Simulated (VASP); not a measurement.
# KLuS2 (R-3m) in VASP: a series of runs

The runs below take KLuS2 through single point, with r2SCAN.

All numbers are computed with VASP 6.6.1; they aren't measurements. Logs are shortened: lines on timing, memory, paths and dates and some standing lists are left out, and cuts for length are marked.

### 1 The cell of the first run

The structure is trigonal, space group R-3m (No. 166). Conventional cell: a = 3.871 Å, b = 3.871 Å, c = 21.457 Å, α = 90.00°, β = 90.00°, γ = 120.00°. Within 4.3 Å of K (site symmetry -3m) lie 6 S at 3.08 Å and 6 K at 3.87 Å and 6 Lu at 4.22 Å. Within 3.5 Å of Lu (site symmetry -3m) lie 6 S at 2.67 Å. S (site symmetry 3m) has 3 Lu at 2.67 Å and 3 K at 3.08 Å within 3.5 Å.

### 2 Single point, r2SCAN

Contents of POSCAR:

```
KLuS2
1.0
    1.9355394586      1.1174842291      7.1524209897
   -1.9355394586      1.1174842291      7.1524209897
    0.0000000000     -2.2349684533      7.1524209905
K Lu S
1 1 2
Direct
    0.0000000000      0.0000000000      0.0000000000
    0.5000000000      0.5000000000      0.5000000000
    0.2347123890      0.2347123890      0.2347123890
    0.7652876110      0.7652876110      0.7652876110
```

Contents of INCAR.step1:

```
SYSTEM = KLuS2
ALGO     = Normal         ! electronic algorithm
EDIFF    = 1E-4           ! SCF threshold, eV
ENCUT    = 520            ! plane-wave cutoff, eV
GGA      = PE             ! functional
ISMEAR   = -1             ! smearing method
LASPH    = .True.         ! aspherical terms in the spheres
LCHARG   = .False.        ! write CHGCAR
LREAL    = .False.        ! projectors in reciprocal space
LWAVE    = .True.         ! write WAVECAR
NBANDS   = 31             ! bands
NELM     = 60             ! most SCF steps
PREC     = Accurate       ! precision mode
SIGMA    = 0.02           ! smearing width, eV
```

Contents of INCAR.step2:

```
SYSTEM = KLuS2
ALGO     = Normal         ! electronic algorithm
EDIFF    = 1E-6           ! SCF threshold, eV
ENCUT    = 520            ! plane-wave cutoff, eV
ISIF     = 2              ! what is computed and relaxed
ISMEAR   = -1             ! smearing method
ISTART   = 1            
LASPH    = .True.         ! aspherical terms in the spheres
LCHARG   = .True.         ! write CHGCAR
LELF     = .True.         ! ELF
LMIXTAU  = .True.       
LREAL    = .False.        ! projectors in reciprocal space
LVHAR    = .True.       
LWAVE    = .False.        ! write WAVECAR
METAGGA  = R2SCAN         ! meta-GGA
NBANDS   = 31             ! bands
NELM     = 60             ! most SCF steps
PREC     = Accurate       ! precision mode
SIGMA    = 0.02           ! smearing width, eV
```

Contents of KPOINTS:

```
k-points
0
Gamma
  8 8 8
  0 0 0
```

Potentials or basis: VASP PAW PBE potentials, release 64 (K_sv, Lu, S).

On the command line:

```sh
$ cat potpaw_PBE.64/K_sv/POTCAR potpaw_PBE.64/Lu/POTCAR potpaw_PBE.64/S/POTCAR > POTCAR
$ cp INCAR.step1 INCAR
$ mpirun -np 1 vasp_std > vasp.out
$ cp INCAR.step2 INCAR
$ mpirun -np 1 vasp_std > vasp.out
```

OUTCAR:

```text
SYSTEM = KLuS2
   EDIFF = 1E-6
   ENCUT = 520
   ISIF = 2
   ISMEAR = -1
   ISTART = 1
   LASPH = .True.
   LREAL = .False.
   METAGGA = R2SCAN
   NELM = 60
   PREC = Accurate

 ion  position               nearest neighbor table
   1  0.000  0.000  0.000-   4 3.08   4 3.08   3 3.08   3 3.08   4 3.08   3 3.08
   2  0.500  0.500  0.500-   3 2.67   3 2.67   4 2.67   4 2.67   3 2.67   4 2.67
   3  0.235  0.235  0.235-   2 2.67   2 2.67   2 2.67   1 3.08   1 3.08   1 3.08
   4  0.765  0.765  0.765-   2 2.67   2 2.67   2 2.67   1 3.08   1 3.08   1 3.08

  LATTYP: Found a trigonal (rhomboedric) cell.
 ALAT       =     7.4934778316
 COS(alpha) =     0.8665657863

  Lattice vectors:

 A1 = (   1.9355394586,   1.1174842291,   7.1524209897)
 A2 = (  -1.9355394586,   1.1174842291,   7.1524209897)
 A3 = (   0.0000000000,  -2.2349684533,   7.1524209905)

Analysis of symmetry for initial positions (statically):
=====================================================================
 Subroutine PRICEL returns:
 Original cell was already a primitive cell.

 Routine SETGRP: Setting up the symmetry group for a
 trigonal (rhombohedral) supercell.

 Subroutine GETGRP returns: Found 12 space group operations
 (whereof 12 operations were pure point group operations)
 out of a pool of 12 trial point group operations.

The static configuration has the point symmetry D_3d.

Analysis of symmetry for dynamics (positions and initial velocities):
=====================================================================
 Subroutine PRICEL returns:
 Original cell was already a primitive cell.

 Routine SETGRP: Setting up the symmetry group for a
 trigonal (rhombohedral) supercell.

 Subroutine GETGRP returns: Found 12 space group operations
 (whereof 12 operations were pure point group operations)
 out of a pool of 12 trial point group operations.

The dynamic configuration has the point symmetry D_3d.

 Subroutine INISYM returns: Found 12 space group operations
 (whereof 12 operations are pure point group operations),
 and found     1 'primitive' translations

----------------------------------------------------------------------------------------

                                     Primitive cell

  volume of cell :      92.8213

[... 88 lines left out ...]
   LSORBIT =      F    spin-orbit coupling
   LASPH  =      T    aspherical Exc in radial PAW
   ENCUT  =  520.0 eV  38.22 Ry    6.18 a.u.  13.93 13.93 13.93*2*pi/ulx,y,z
   NELM   =     60;   NELMIN=  2; NELMDL=  0     # of ELM steps
   EDIFF  = 0.1E-05   stopping-criterion for ELM
   LREAL  =      F    real-space projection
   EDIFFG = 0.1E-04   stopping-criterion for IOM
   NSW    =      0    number of steps for IOM
   IBRION =     -1    ionic relax: 0-MD 1-quasi-New 2-CG
   NFREE  =      0    steps in history (QN), initial steepest desc. (CG)
   ISIF   =      2    stress and relaxation
   ISYM   =      2    0-nonsym 1-usesym 2-fastsym
   POTIM  = 0.5000    time-step for ionic-motion
   TEBEG  =    0.0;   TEEND  =   0.0 temperature during run
   PSTRESS=    0.0 pullay stress
   NELECT =      46.0000    total number of electrons
   NUPDOWN=      -1.0000    fix difference up-down
   EMIN   =  10.00;   EMAX   =-10.00  energy-range for DOS
   EFERMI =   0.00;   METHOD = LEGACY
   ISMEAR =    -1;   SIGMA  =   0.02  broadening in eV -4-tet -1-fermi 0-gaus
   EFERMI_NEDOS =   21; number of points for ismear=-14 and -15
   IALGO  =     38    algorithm
   IMIX   =      4    mixing-type and parameters
     AMIX     =   0.40;   BMIX     =  1.00
     AMIX_MAG =   1.60;   BMIX_MAG =  1.00
  volume/ion in A,a.u.               =      23.21       156.60
  Fermi-wavevector in a.u.,A,eV,Ry     =   1.295522  2.448182 22.835716  1.678378
  Thomas-Fermi vector in A             =   2.427037
   LORBIT       =      0    0 simple, 1 ext, 2 COOP (PROOUT), +10 PAW based schemes
   METAGGA = R2SCAN    functional components
   LHFCALC =     F    Hartree Fock is set to
   AEXX    =    0.0000 exact exchange contribution
   IVDW    =     0    specifies the selected vdW correction
   LEPSILON=     F    determine dielectric tensor
   LRPA    =     F    only Hartree local field effects (RPA)
 non-spin polarized calculation
  energy-cutoff  :      520.00
  volume of cell :       92.82
 maximum number of plane-waves:      2512
   NGX = 27   NGY = 27   NGZ = 27

 number of electron      46.0000007 magnetization

 Free energy of the ion-electron system (eV)
  ---------------------------------------------------
  ext. energy  EPLUGINS =         0.00000000
  ---------------------------------------------------
  free energy    TOTEN  =       -68.57248846 eV

  energy without entropy =      -68.57248846  energy(sigma->0) =      -68.57248846

 E-fermi :   2.3224     XC(G=0): -10.1705

 val. band max:        1.8947503921   @ k =   0.0000   0.0000   0.0000
 cond. band min:       4.4104078915   @ k =   0.5000   0.5000  -0.0000
 fundamental gap:      2.5156574994
 Fermi energy:         2.3224081188

 k-point     1 :       0.0000    0.0000    0.0000
  band No.  band energies     occupation
      1     -54.5571      2.00000
      2     -28.2844      2.00000
      3     -24.6477      2.00000
      4     -24.5264      2.00000
      5     -24.5264      2.00000
      6     -11.3721      2.00000
[... 805 lines left out ...]
     30       8.7699      0.00000
     31       9.6735      0.00000

 [... further k-points ...]

------------------------ aborting loop because EDIFF is reached ----------------------------------------

  FORCE on cell =-STRESS in cart. coord.  units (eV):
  Direction    XX          YY          ZZ          XY          YZ          ZX
  --------------------------------------------------------------------------------------
  -------------------------------------------------------------------------------------
  Total        2.2702096      2.2702096      2.0246587      0.0000000     -0.0000000      0.0000000
  in kB       39.1858061     39.1858061     34.9473826      0.0000000     -0.0000000      0.0000000
  external PRESSURE =      37.7729983 kB  Pullay stress =       0.0000000 kB

 VOLUME and BASIS-vectors are now :
 -----------------------------------------------------------------------------
  energy-cutoff  :      520.00
  volume of cell :       92.82
      direct lattice vectors                 reciprocal lattice vectors
     1.935539459  1.117484229  7.152420990     0.258325914  0.149144536  0.046604266
    -1.935539459  1.117484229  7.152420990    -0.258325914  0.149144536  0.046604266
     0.000000000 -2.234968453  7.152420990     0.000000000 -0.298289072  0.046604266

 POSITION                                       TOTAL-FORCE (eV/Angst)
 -----------------------------------------------------------------------------------
      0.00000      0.00000      0.00000        -0.000000      0.000000      0.000000
      0.00000      0.00000     10.72863         0.000000      0.000000      0.000000
      0.00000      0.00000      5.03629        -0.000000      0.000000      0.033252
      0.00000      0.00000     16.42098        -0.000000     -0.000000     -0.033252
 -----------------------------------------------------------------------------------
    total drift:                               -0.000000      0.000000      0.000000

  FREE ENERGIE OF THE ION-ELECTRON SYSTEM (eV)
  ---------------------------------------------------
  free  energy   TOTEN  =       -68.5724884567 eV

  energy  without entropy=      -68.5724884567  energy(sigma->0) =      -68.57248846
```

OUTCAR.step1:

```text
SYSTEM = KLuS2
   EDIFF = 1E-4
   ENCUT = 520
   GGA = PE
   ISMEAR = -1
   LASPH = .True.
[... 1044 lines left out ...]
      0.00000      0.00000     10.72863         0.000000      0.000000      0.000000
      0.00000      0.00000      5.03629        -0.000000      0.000000      0.079867
      0.00000      0.00000     16.42098        -0.000000     -0.000000     -0.079867
 -----------------------------------------------------------------------------------
    total drift:                               -0.000000      0.000000      0.000000

  FREE ENERGIE OF THE ION-ELECTRON SYSTEM (eV)
  ---------------------------------------------------
  free  energy   TOTEN  =       -21.1008667158 eV

  energy  without entropy=      -21.1008667158  energy(sigma->0) =      -21.10086672
```

OSZICAR.step1:

```text
N       E                     dE             d eps       ncg     rms          rms(c)
DAV:   1     0.334008373534E+03    0.33401E+03   -0.19561E+04  5816   0.402E+03
DAV:   2     0.203473037085E+02   -0.31366E+03   -0.29609E+03  4857   0.642E+02
DAV:   3    -0.190738327296E+02   -0.39421E+02   -0.38731E+02  5496   0.126E+02
DAV:   4    -0.220821112321E+02   -0.30083E+01   -0.29907E+01  6711   0.328E+01
DAV:   5    -0.221703579193E+02   -0.88247E-01   -0.88130E-01  5826   0.433E+00    0.933E+00
DAV:   6    -0.210794524302E+02    0.10909E+01   -0.15169E+00  6465   0.608E+01    0.599E+00
DAV:   7    -0.211210761087E+02   -0.41624E-01   -0.28434E+00  5545   0.861E+00    0.373E+00
DAV:   8    -0.210957718772E+02    0.25304E-01   -0.32615E-01  5671   0.758E+00    0.186E+00
DAV:   9    -0.210993835137E+02   -0.36116E-02   -0.28626E-02  6174   0.285E+00    0.297E-01
DAV:  10    -0.211004131480E+02   -0.10296E-02   -0.52496E-03  5649   0.397E-01    0.173E-01
DAV:  11    -0.211006958078E+02   -0.28266E-03   -0.38571E-04  4845   0.222E-01    0.670E-02
DAV:  12    -0.211008582348E+02   -0.16243E-03   -0.34544E-04  4614   0.136E-01    0.129E-02
DAV:  13    -0.211008667158E+02   -0.84810E-05   -0.33534E-05  3381   0.442E-02
   1 F= -.21100867E+02 E0= -.21100867E+02  d E =-.314185E-12
```

Run time: 19 min. Hardware: 1 thread of Intel Xeon 6975P-C (Granite Rapids), shared host; peak memory 0.61 GiB.

What came out:

* Free energy: -68.5725 eV
* Pressure: 3.8 GPa
* Largest force: 0.033 eV/Å
* Band gap on the k mesh: 2.52 eV (least direct gap 3.40 eV)

Forces in eV/Å, atoms in the order of the input:
```
K    0.000  0.000  0.000
Lu   0.000  0.000  0.000
S    0.000  0.000  0.033
S    0.000  0.000 -0.033
```

Caveat: the cell stands under pressure; the PAW data sets were made with another functional, which shifts forces and pressure a little; spin-orbit coupling is left out, which moves the levels of the heavy elements.

[end of part 1 of 2]
